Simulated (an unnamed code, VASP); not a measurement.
# BeS in two plane-wave programs

One calculation is typed for both programs; each brings its own data sets and cutoff. How far apart do they land?

Program: the unnamed code. Level of theory: plane waves, with VASP 6.6.1 beside it; single point at HSE06. Results are calculated unless marked as measured.

The database entry behind the starting cell differs from later determinations by our own check (0.1 to 0.3 % short, probably kX units), so it need not match the best structure at ambient conditions.

**1. The structure**

The structure is cubic, space group F-43m (No. 216). The conventional cell has a = 4.898 Å, b = 4.898 Å, c = 4.898 Å, α = 90.00°, β = 90.00°, γ = 90.00°. S has 4 Be at 2.12 Å nearest. Be has 4 S at 2.12 Å nearest. Farther neighbours and most contacts between anions are not listed.

Structure file:

```xyz
2
Lattice="0.0000 2.4490 2.4490 2.4490 0.0000 2.4490 2.4490 2.4490 0.0000" Properties=species:S:1:pos:R:3 pbc="T T T"
S     3.6735    3.6735    3.6735
Be    0.0000    0.0000    0.0000
```

**2. VASP: single point, HSE06**

A single point gives forces, pressure and levels at one fixed geometry, so differences don't come from the geometry; what else differs is listed under the comparison.

Lines of VASP's logs that name or quote its potential files are left out.

INCAR

```
SYSTEM = BeS
PREC = Accurate
ENCUT = 350
EDIFF = 1E-06
NELM = 100
ISMEAR = 0
SIGMA = 0.05
LREAL = .FALSE.
ALGO = Normal
LHFCALC = .TRUE.
AEXX = 0.25
GGA = PE
HFSCREEN = 0.2
LASPH = .TRUE.
NBANDS = 10
PRECFOCK = Fast
LWAVE = .FALSE.
LCHARG = .FALSE.
KPAR = 8
```

POSCAR

```
BeS
1.0
    0.0000000000      2.4490114626      2.4490114626
    2.4490114626      0.0000000000      2.4490114626
    2.4490114626      2.4490114626      0.0000000000
S Be
1 1
Direct
    0.7500000000      0.7500000000      0.7500000000
    0.0000000000      0.0000000000      0.0000000000
```

KPOINTS

```
Automatic mesh
0
Gamma
4 4 4
0 0 0
```

PAW data sets: S_GW and Be_GW (PBE family, release 64).

Command:

```console
$ mpirun -np 8 vasp_std
```

Numbers of over 12 decimals in the logs are rounded to 6 here.

The program printed:

```text
[banner, memory and clock lines left out]
running    8 mpi-ranks, on    1 nodes
 distrk:  each k-point on    1 cores,    8 groups
 distr:  one band on    1 cores,    1 groups

 POSCAR found type information on POSCAR S Be
 POSCAR found :  2 types and       2 ions
|                                                                             |
|           W    W    AA    RRRRR   N    N  II  N    N   GGGG   !!!           |
|           W    W   A  A   R    R  NN   N  II  NN   N  G    G  !!!           |
|           W    W  A    A  R    R  N N  N  II  N N  N  G       !!!           |
|           W WW W  AAAAAA  RRRRR   N  N N  II  N  N N  G  GGG   !            |
|           WW  WW  A    A  R   R   N   NN  II  N   NN  G    G                |
|           W    W  A    A  R    R  N    N  II  N    N   GGGG   !!!           |
|                                                                             |
|     For optimal performance we recommend to set                             |
|       NCORE = 2 up to number-of-cores-per-socket                            |
|     NCORE specifies how many cores store one orbital (NPAR=cpu/NCORE).      |
|     This setting can greatly improve the performance of VASP for DFT.       |
|     The default, NCORE=1 might be grossly inefficient on modern             |
|     multi-core architectures or massively parallel machines. Do your        |
|     Unfortunately you need to use the default for GW and RPA                |
|     calculations (for HF NCORE is supported but not extensively tested      |
|     yet).                                                                   |
|                                                                             |

 LDA part: xc-table for (Slater+PW92), standard interpolation
 found WAVECAR, reading the header
 POSCAR, INCAR and KPOINTS ok, starting setup
 FFT: planning ... GRIDC
 FFT: planning ... GRID_SOFT
 FFT: planning ... GRID
 reading WAVECAR
 the WAVECAR file was read successfully
 initial charge from wavefunction
 entering main loop
       N       E                     dE             d eps       ncg     rms          rms(c)
DAV:   1    -0.112878044267E+02   -0.11288E+02   -0.18512E-01   168   0.259E+00    0.185E-01
DAV:   2    -0.112890904016E+02   -0.12860E-02   -0.56661E-03   206   0.545E-01    0.135E-01
DAV:   3    -0.112888383426E+02    0.25206E-03   -0.37434E-04   206   0.138E-01    0.851E-02
DAV:   4    -0.112887414470E+02    0.96896E-04   -0.68365E-05   198   0.503E-02    0.515E-02
DAV:   5    -0.112887095508E+02    0.31896E-04   -0.17378E-05   226   0.267E-02    0.309E-02
DAV:   6    -0.112886983960E+02    0.11155E-04   -0.45943E-06   226   0.149E-02    0.184E-02
DAV:   7    -0.112886947217E+02    0.36743E-05   -0.15409E-06   170   0.878E-03    0.108E-02
DAV:   8    -0.112886933866E+02    0.13351E-05   -0.43772E-07   100   0.522E-03    0.648E-03
DAV:   9    -0.112886929306E+02    0.45603E-06   -0.28699E-07   100   0.389E-03
   1 F= -.11288693E+02 E0= -.11288693E+02  d E =-.687991E-14
```

Parts of OUTCAR (step 2):

```text
ion  position               nearest neighbor table
   1  0.750  0.750  0.750-   2 2.12   2 2.12   2 2.12   2 2.12
   2  0.000  0.000  0.000-   1 2.12   1 2.12   1 2.12   1 2.12

  LATTYP: Found a face centered cubic cell.
 ALAT       =     4.8980229252

 Subroutine GETGRP returns: Found 24 space group operations
 (whereof 24 operations were pure point group operations)

The static configuration has the point symmetry T_d .

 Found      8 irreducible k-points:

   k-points           NKPTS =      8   k-points in BZ     NKDIM =     64   number of bands    NBANDS=     10

   dimension x,y,z NGX =    24 NGY =   24 NGZ =   24
   dimension x,y,z NGXF=    48 NGYF=   48 NGZF=   48

   ENCUT  =  350.0 eV  25.72 Ry    5.07 a.u.   5.28  5.28  5.28*2*pi/ulx,y,z

   NELECT =       8.0000    total number of electrons

 k-points in reciprocal lattice and weights: Automatic mesh
   0.00000000  0.00000000  0.00000000       0.016
   0.25000000  0.00000000  0.00000000       0.125
   0.50000000  0.00000000  0.00000000       0.062
   0.25000000  0.25000000  0.00000000       0.094
   0.50000000  0.25000000  0.00000000       0.375
  -0.25000000  0.25000000  0.00000000       0.188
   0.50000000  0.50000000  0.00000000       0.047
  -0.25000000  0.50000000  0.25000000       0.094

  exchange ACFDT corr.  =         0.00000000  see jH, gK, PRB 81, 115126

 average (electrostatic) potential at core
       1 -86.1966       2 -22.7286

 E-fermi :   3.0960

 k-point     1 :       0.0000    0.0000    0.0000
  band No.  band energies     occupation
      1     -12.0286      2.00000
      2       2.8411      2.00000
      3       2.8411      2.00000
      4       2.8411      2.00000
      5       9.6759      0.00000
      6       9.7519      0.00000
      7       9.7519      0.00000
      8       9.7519      0.00000
      9      16.9877      0.00000
    ...

 k-point     2 :       0.2500    0.0000    0.0000
  band No.  band energies     occupation
      1     -11.3245      2.00000
      2      -0.6435      2.00000
      3       2.2284      2.00000
      4       2.2284      2.00000
      5       9.4823      0.00000
      6      10.6720      0.00000
      7      10.6720      0.00000
      8      13.2852      0.00000
      9      16.0322      0.00000
    ...

 k-point     3 :       0.5000    0.0000    0.0000
  band No.  band energies     occupation
      1     -10.3349      2.00000
      2      -3.3104      2.00000
      3       1.7607      2.00000
      4       1.7607      2.00000
      5       9.3706      0.00000
      6      10.6481      0.00000
      7      10.6481      0.00000
      8      15.2836      0.00000
      9      19.1687      0.00000
    ...

  energy-cutoff  :      350.00
  volume of cell :       29.38
      direct lattice vectors                 reciprocal lattice vectors
     0.000000000  2.449011463  2.449011463    -0.204164010  0.204164010  0.204164010
     2.449011463  0.000000000  2.449011463     0.204164010 -0.204164010  0.204164010
     2.449011463  2.449011463  0.000000000     0.204164010  0.204164010 -0.204164010

 POSITION                                       TOTAL-FORCE (eV/Angst)
 -----------------------------------------------------------------------------------
      3.67352      3.67352      3.67352         0.000000      0.000000      0.000000
      0.00000      0.00000      0.00000        -0.000000     -0.000000     -0.000000
 -----------------------------------------------------------------------------------
    total drift:                               -0.000001      0.000000     -0.000001

  FREE ENERGIE OF THE ION-ELECTRON SYSTEM (eV)
  ---------------------------------------------------
  free  energy   TOTEN  =       -11.2886929306 eV

  energy  without entropy=      -11.2886929306  energy(sigma->0) =      -11.28869293

[... 3 further parts left out ...]
```

**3. The unnamed code: single point, HSE06**

The unnamed code runs on its default PAW (the set named soft_2) files.

The same cell, functional, mesh and smearing now go to the unnamed code, which takes its cutoff from its data sets.

input.yaml

```yaml
crystal:
  lattice:
    - [0.0, 2.4490114626, 2.4490114626]
    - [2.4490114626, 0.0, 2.4490114626]
    - [2.4490114626, 2.4490114626, 0.0]
  atoms:
    - { symbol: S, position: [0.75, 0.75, 0.75] }
    - { symbol: Be, position: [0.0, 0.0, 0.0] }
hamiltonian:
  xc: { exchange: pbe, correlation: pbe, exx: { coeff: 0.25, omega: 0.2 } }
  pseudopotentials: { kind: paw }
kpoints:
  mp_grid: { grid: [4, 4, 4] }
scf:
  occupations: { method: gaussian, width: 0.05 }
  n_extra_bands: 4
output:
  forces: true
  stress: true
  eigenvalues: true
```

Command:

```console
$ dft run input.yaml --threads 4 --pin off --max-ram 9216MiB --backend cpu --events-out ev --progress --plain --runs-dir out
```

The program printed:

```text
Warning: output.stress: scf.convergence.dr2_threshold = 1e-7 eV (the SCF's general default) is looser than the 2e-10 eV advised for a printed stress (1e-10 eV for each atom of the cell: 2). What an SCF threshold leaves in a stress goes as its square root, and in the free energy as the threshold itself, and one threshold admits the most on a small cell: [figures from the program's tests cut] Set scf.convergence.dr2_threshold to 2e-10 eV or tighter. The threshold is an SCF's pass mark: one that does not reach it within its budget of iterations ends unconverged, or closes short of it on a stop that the run arms, and scf.convergence.dr2_threshold's page says what that costs each kind of run
Warning: output.stress: scf.exx.energy_threshold = 1e-6 eV is looser than the 2e-8 eV advised for a stress under a hybrid functional (1e-8 eV for each atom of the cell: 2). Every SCF of the exchange loop can meet its threshold on dr2 while the loop round them stops early: no threshold on dr2 bounds what that leaves in the stress. Set scf.exx.energy_threshold to 2e-8 eV or tighter. The threshold is the loop's pass mark: a loop that does not reach it within its budget of cycles ends unconverged, and scf.exx.energy_threshold's page has the law
scf.n_extra_bands = 4 over 4 filled bands (N_el = 8.0): the run solves 8 bands
Engine: dft, aarch64-unknown-linux-gnu
Pseudopotentials: kind: paw
Pseudopotential: S, paw, valence charge 6, recommended cutoff 420 eV (normal), S.paw
Pseudopotential: Be, paw, valence charge 2, recommended cutoff 420 eV (normal), Be.paw
Functional definition: unnamed
  parameter a_1 = 0.25
  parameter omega_1 = 0.2/angstrom
  exchange = pbe_x + (-a_1)*pbe_x_sr(omega_1) + a_1*exact_x_sr(omega_1)
  correlation = pbe_c
Crystal: 2 atoms, lattice volume = 29.377 Å³
Basis set: ecut = 420 eV, 537 PW (Γ), exchange–correlation on 48×48×48 points (8 copies of the dense FFT grid, shifted against one another)
Bands: 8, of which v1, the nominal top of the filled ones, is band 4 counted from 1 (3 counted from 0)
Symmetry: 24 space group operations
Space group: F-43m (ITA 216), of the structure as read, at distance tolerance 3.1e-5 Å
k-points: 8 of 64 (time reversal used)
Non-local potential: S, projectors of the file, l = 0: 2, l = 1: 2, l = 2: 2
Non-local potential: Be, projectors of the file, l = 0: 2, l = 1: 2, l = 2: 1
PAW form: soft (Blöchl's): semilocal exchange-correlation on the pseudo side does not see the compensation charge
PAW frozen core: S, regenerated for the run's functional, and the local potential with it (the file was generated under x = pbe(κ = 0.804, μ = 0.219515), c = pbe(β = 0.066725))
PAW frozen core: Be, regenerated for the run's functional, and the local potential with it (the file was generated under x = pbe(κ = 0.804, μ = 0.219515), c = pbe(β = 0.066725))
PAW one-centre angular grid: S, 110 points (default); XC on 64 Gauss nodes
PAW one-centre angular grid: Be, 110 points (default); XC on 64 Gauss nodes
Initial density: superposition of atomic densities (neutral atoms: chi_scale 0, normalization atom), corrected by the library's trained network
Initial wavefunctions: pseudopotential atomic-orbital guess
Functional: x = pbe(κ = 0.804, μ = 0.219515), c = pbe(β = 0.066725), warm-up for x = pbe(κ = 0.804, μ = 0.219515) + 0.25 (exact − pbe) at short range (hse, ω = 0.2 Å⁻¹), c = pbe(β = 0.066725)
SCF iter   1: F=—  HF=-996.912793 eV  |F-HF|=—  |Δ(HF+E_count)|=         —  Δρ=7.69e-4  dr2=1.10e-4  ethr=1.77e-3  ⟨swp⟩=2.0  Hψ=476  notcnv=0
preconditioner: auto → none  [insulator: Δε(μ)=3.162 eV  Ē_g=12.547 eV  σ=0.050 eV  W_gap=1.00  n_scr=0 (ndim 8)  ℏωp=19.4 eV  f_vac=0.000  D(μ)=0.00/eV (n_scr^D=0)]
SCF iter   2: F=-996.912550 eV  HF=-996.912485 eV  |F-HF|=6.45e-5  |Δ(HF+E_count)|=   3.08e-4  Δρ=3.89e-4  dr2=1.84e-5  ethr=1.38e-6  ⟨swp⟩=2.5  Hψ=103  notcnv=0
SCF 1 stopped early in 2 iterations: F = -996.912550 eV  dr2 = 1.84e-5
  greatest PAW one-centre occupation: 0.847 electrons in one spin orbital (limit 2), on the S atom at site 0 (counted from 0), in its partial waves of l = 0
Initial density: handed on by an earlier stage of this run
Initial wavefunctions: those handed on with the density
Functional: x = pbe(κ = 0.804, μ = 0.219515) + 0.25 (exact − pbe) at short range (hse, ω = 0.2 Å⁻¹), c = pbe(β = 0.066725)
Exchange kernel: α = 0.2500, screened, ω = 0.2000 Å⁻¹, Wigner–Seitz truncation, v(0) = 1065.9782 eV·Å³, q-mesh 4×4×4, nearest image of the exchange supercell L = 13.85 Å, pair-density grid 15×15×15, without the augmentation charges, whose exchange is taken in its separable form by FFT convolution over the k-point mesh (sized by the pseudopotential files, 20×20×20 at the most), smooth part of the exact exchange by density-matrix convolution
Frozen-core exchange: fock
SCF iter   1: F=—  HF=-997.726211 eV  |F-HF|=—  |Δ(HF+E_count)|=         —  Δρ=3.58e-3  dr2=2.80e-3  ethr=2.30e-6  ⟨swp⟩=6.2  Hψ=316  notcnv=0
preconditioner: auto → none  [insulator: Δε(μ)=4.123 eV  Ē_g=14.346 eV  σ=0.050 eV  W_gap=1.00  n_scr=0 (ndim 8)  ℏωp=19.4 eV  f_vac=0.000  D(μ)=0.00/eV (n_scr^D=0)]
SCF iter   2: F=—  HF=-997.725292 eV  |F-HF|=—  |Δ(HF+E_count)|=   9.19e-4  Δρ=1.65e-3  dr2=5.69e-4  ethr=2.30e-6  ⟨swp⟩=3.0  Hψ=128  notcnv=0
SCF iter   3: F=—  HF=-997.726611 eV  |F-HF|=—  |Δ(HF+E_count)|=   1.32e-3  Δρ=4.65e-4  dr2=5.98e-5  ethr=2.30e-6  ⟨swp⟩=3.0  Hψ=127  notcnv=0
iter 4 solved again at ethr=1.07e-8 eV; its pass at ethr=6.92e-7 eV (dr2=8.58e-7 eV) is discarded
SCF iter   4: F=—  HF=-997.726594 eV  |F-HF|=—  |Δ(HF+E_count)|=   1.67e-5  Δρ=6.14e-5  dr2=2.48e-6  ethr=1.07e-8  ⟨swp⟩=3.0  Hψ=251  notcnv=0
SCF iter   5: F=-997.726607 eV  HF=-997.726607 eV  |F-HF|=4.05e-7  |Δ(HF+E_count)|=   1.29e-5  Δρ=5.63e-5  dr2=7.40e-7  ethr=1.07e-8  ⟨swp⟩=3.9  Hψ=144  notcnv=0
SCF 2 stopped early in 5 iterations: F = -997.726607 eV  dr2 = 7.40e-7
  greatest PAW one-centre occupation: 0.854 electrons in one spin orbital (limit 2), on the S atom at site 0 (counted from 0), in its partial waves of l = 0
hybrid outer 1: dexx = +1.599e-3 eV, tail = 2.71e-6 eV
Exchange kernel: α = 0.2500, screened, ω = 0.2000 Å⁻¹, Wigner–Seitz truncation, v(0) = 1065.9782 eV·Å³, q-mesh 4×4×4, nearest image of the exchange supercell L = 13.85 Å, pair-density grid 15×15×15, without the augmentation charges, whose exchange is taken in its separable form by FFT convolution over the k-point mesh (sized by the pseudopotential files, 20×20×20 at the most), smooth part of the exact exchange by density-matrix convolution
Frozen-core exchange: fock
SCF iter   1: F=—  HF=-997.726606 eV  |F-HF|=—  |Δ(HF+E_count)|=         —  Δρ=2.74e-5  dr2=2.09e-7  ethr=1.70e-7  ⟨swp⟩=3.9  Hψ=171  notcnv=0
preconditioner: auto → none  [insulator: Δε(μ)=4.153 eV  Ē_g=14.349 eV  σ=0.050 eV  W_gap=1.00  n_scr=0 (ndim 8)  ℏωp=19.4 eV  f_vac=0.000  D(μ)=0.00/eV (n_scr^D=0)]
SCF iter   2: F=-997.726605 eV  HF=-997.726605 eV  |F-HF|=1.45e-9  |Δ(HF+E_count)|=   7.51e-8  Δρ=8.40e-6  dr2=6.63e-9  ethr=2.27e-9  ⟨swp⟩=2.6  Hψ=104  notcnv=0
SCF 3 converged in 2 iterations: F = -997.726605 eV  dr2 = 6.63e-9
  Residual-converged pass: ⟨swp⟩=3.1  Hψ=130  notcnv=0  max |occ|·‖R‖ = 2.3e-6 eV (tolerance 2.4e-6 eV)  dr2=6.27e-9  dr2_onsite=9.81e-11  max |Δocc| = 0.0e0
hybrid outer 2: dexx = +1.606e-8 eV, tail = 1.38e-8 eV, Δε = 9.98e-4 eV (about 1.07e-4 eV left of the loop's levels)
hybrid SCF converged: 2 outer / 7 inner (+2 warm-up), last move |dexx| = 1.61e-8 eV, tail = 1.38e-8 eV
Stability not checked: this state was not tested for a lower state beside it, because the functional holds exact exchange (a hybrid, or Hartree-Fock), whose exchange loop this test does not read (fock_operator; see scf.lower_state_search)
Free energy (F): -997.726606 eV
Frozen-core exchange: fock
Harris-Foulkes:  -997.726606 eV  (|F-HF|=1.45e-9)
Internal energy: -997.726606 eV  (E = F + TS)
E sigma→0 (E₀):  -997.726606 eV
Fermi energy:    6.428291 eV
--- Per-component energies (eV) ---
  E_band       = -9.437217
  E_kinetic    = 127.430663
  E_local      = -118.738429  (includes V_loc(G=0)·N_el)
  E_nonlocal   = 32.344847
  E_hartree    = 36.815672
  E_xc         = -94.311983
  E_vxc        = -87.465693  (∫ρ·V_xc dr)
  E_exx        = -14.334330  (= α·E_x^exact, valence–valence)
  E_paw        = -668.960083  (= ΣΔE_a)
  E_vpaw       = -7.971211  (= ΣTr[D̂ρ^β])
  E_aug_tail   = 0.000001  (compensation charges beyond the density's cutoff)
  E_ewald      = -297.870981
  E_core_change = -0.101981  (= ΣΔE_core)
  E_smearing   = -0.000000  (= −TS)
  E_closure    = -0.000002  (closes the sum)
  Σ components = -997.726606   (vs F -997.726606, Δ=1.14e-13)
--- Forces (eV/Å), atoms counted from 1 ---
  atom   1  S     -0.00000000     0.00000000    -0.00000000
  atom   2  Be    -0.00000000     0.00000000     0.00000000
  max |Σ_I F_I| component: 3.71e-16 eV/Å
--- Stress (GPa, compression-positive) ---
       -2.146362       0.000000      -0.000000
        0.000000      -2.146362       0.000000
       -0.000000       0.000000      -2.146362
  P = ⅓ Tr σ = -2.1464 GPa (-21.464 kbar)
--- Band table (eV; the first three rows and the last of 8) ---
  k-point 0: bands = ["-10.5125", "4.3521", "4.3521", "4.3521", "11.1978", "11.2573", "11.2573", "11.2573"]
  k-point 1: bands = ["-9.8082", "0.8688", "3.7398", "3.7398", "10.9942", "12.1784", "12.1784", "14.8033"]
  k-point 2: bands = ["-8.8183", "-1.7972", "3.2720", "3.2720", "10.8834", "12.1530", "12.1530", "16.7951"]
  k-point 7: bands = ["-8.1916", "-0.2259", "0.3163", "0.9043", "11.9128", "13.6863", "14.0715", "14.4710"]
```

It took 3.4 s on 4 threads of Arm Neoverse N1, shared host; peak memory 0.4 GiB; 9.8 s of CPU time.

The column dr2 measures how far the density is from self-consistency, as an energy; F and HF (Harris–Foulkes) agree once it is small.

The run ends at a pressure of -2.15 GPa.

**4. Side by side**

Known differences besides the PAW data sets themselves: exact exchange at q = 0 is treated differently, which shows on coarse meshes; VASP keeps PBE cores, the unnamed code makes them for the functional; the cutoff is 420 eV in the unnamed code and 350 eV in VASP; VASP takes a coarser grid for exact exchange (PRECFOCK = Fast). Total energies have different zeros and are not compared.

The two programs side by side:

```csv
quantity,unnamed code,VASP,difference
gap on the k mesh (eV),4.152,4.155,-0.003
```

**5. Results**

```
difference in gap on the k mesh (single point, HSE06) : -0.0029 eV
```

What this shows: The difference in gap on the k mesh is -0.0029 eV (single point, HSE06), within the 0.08 eV picked in this series as the mark of a large difference. Differences of this kind measure data sets and numerical settings, not the functional's error against experiment.

[Lines on the potential files, build, host, timing and source positions are cut from VASP's logs without a mark.]

[Logs are printed without paths, hosts, clocks, repeated set-up lines and the standing remarks that a program may print on its own settings, such as how far it seeks lower states.]

[Hosts, paths, dates, database ids (printed as entryN), source tags and the programs' standing remarks are cut or masked in the printed files.]
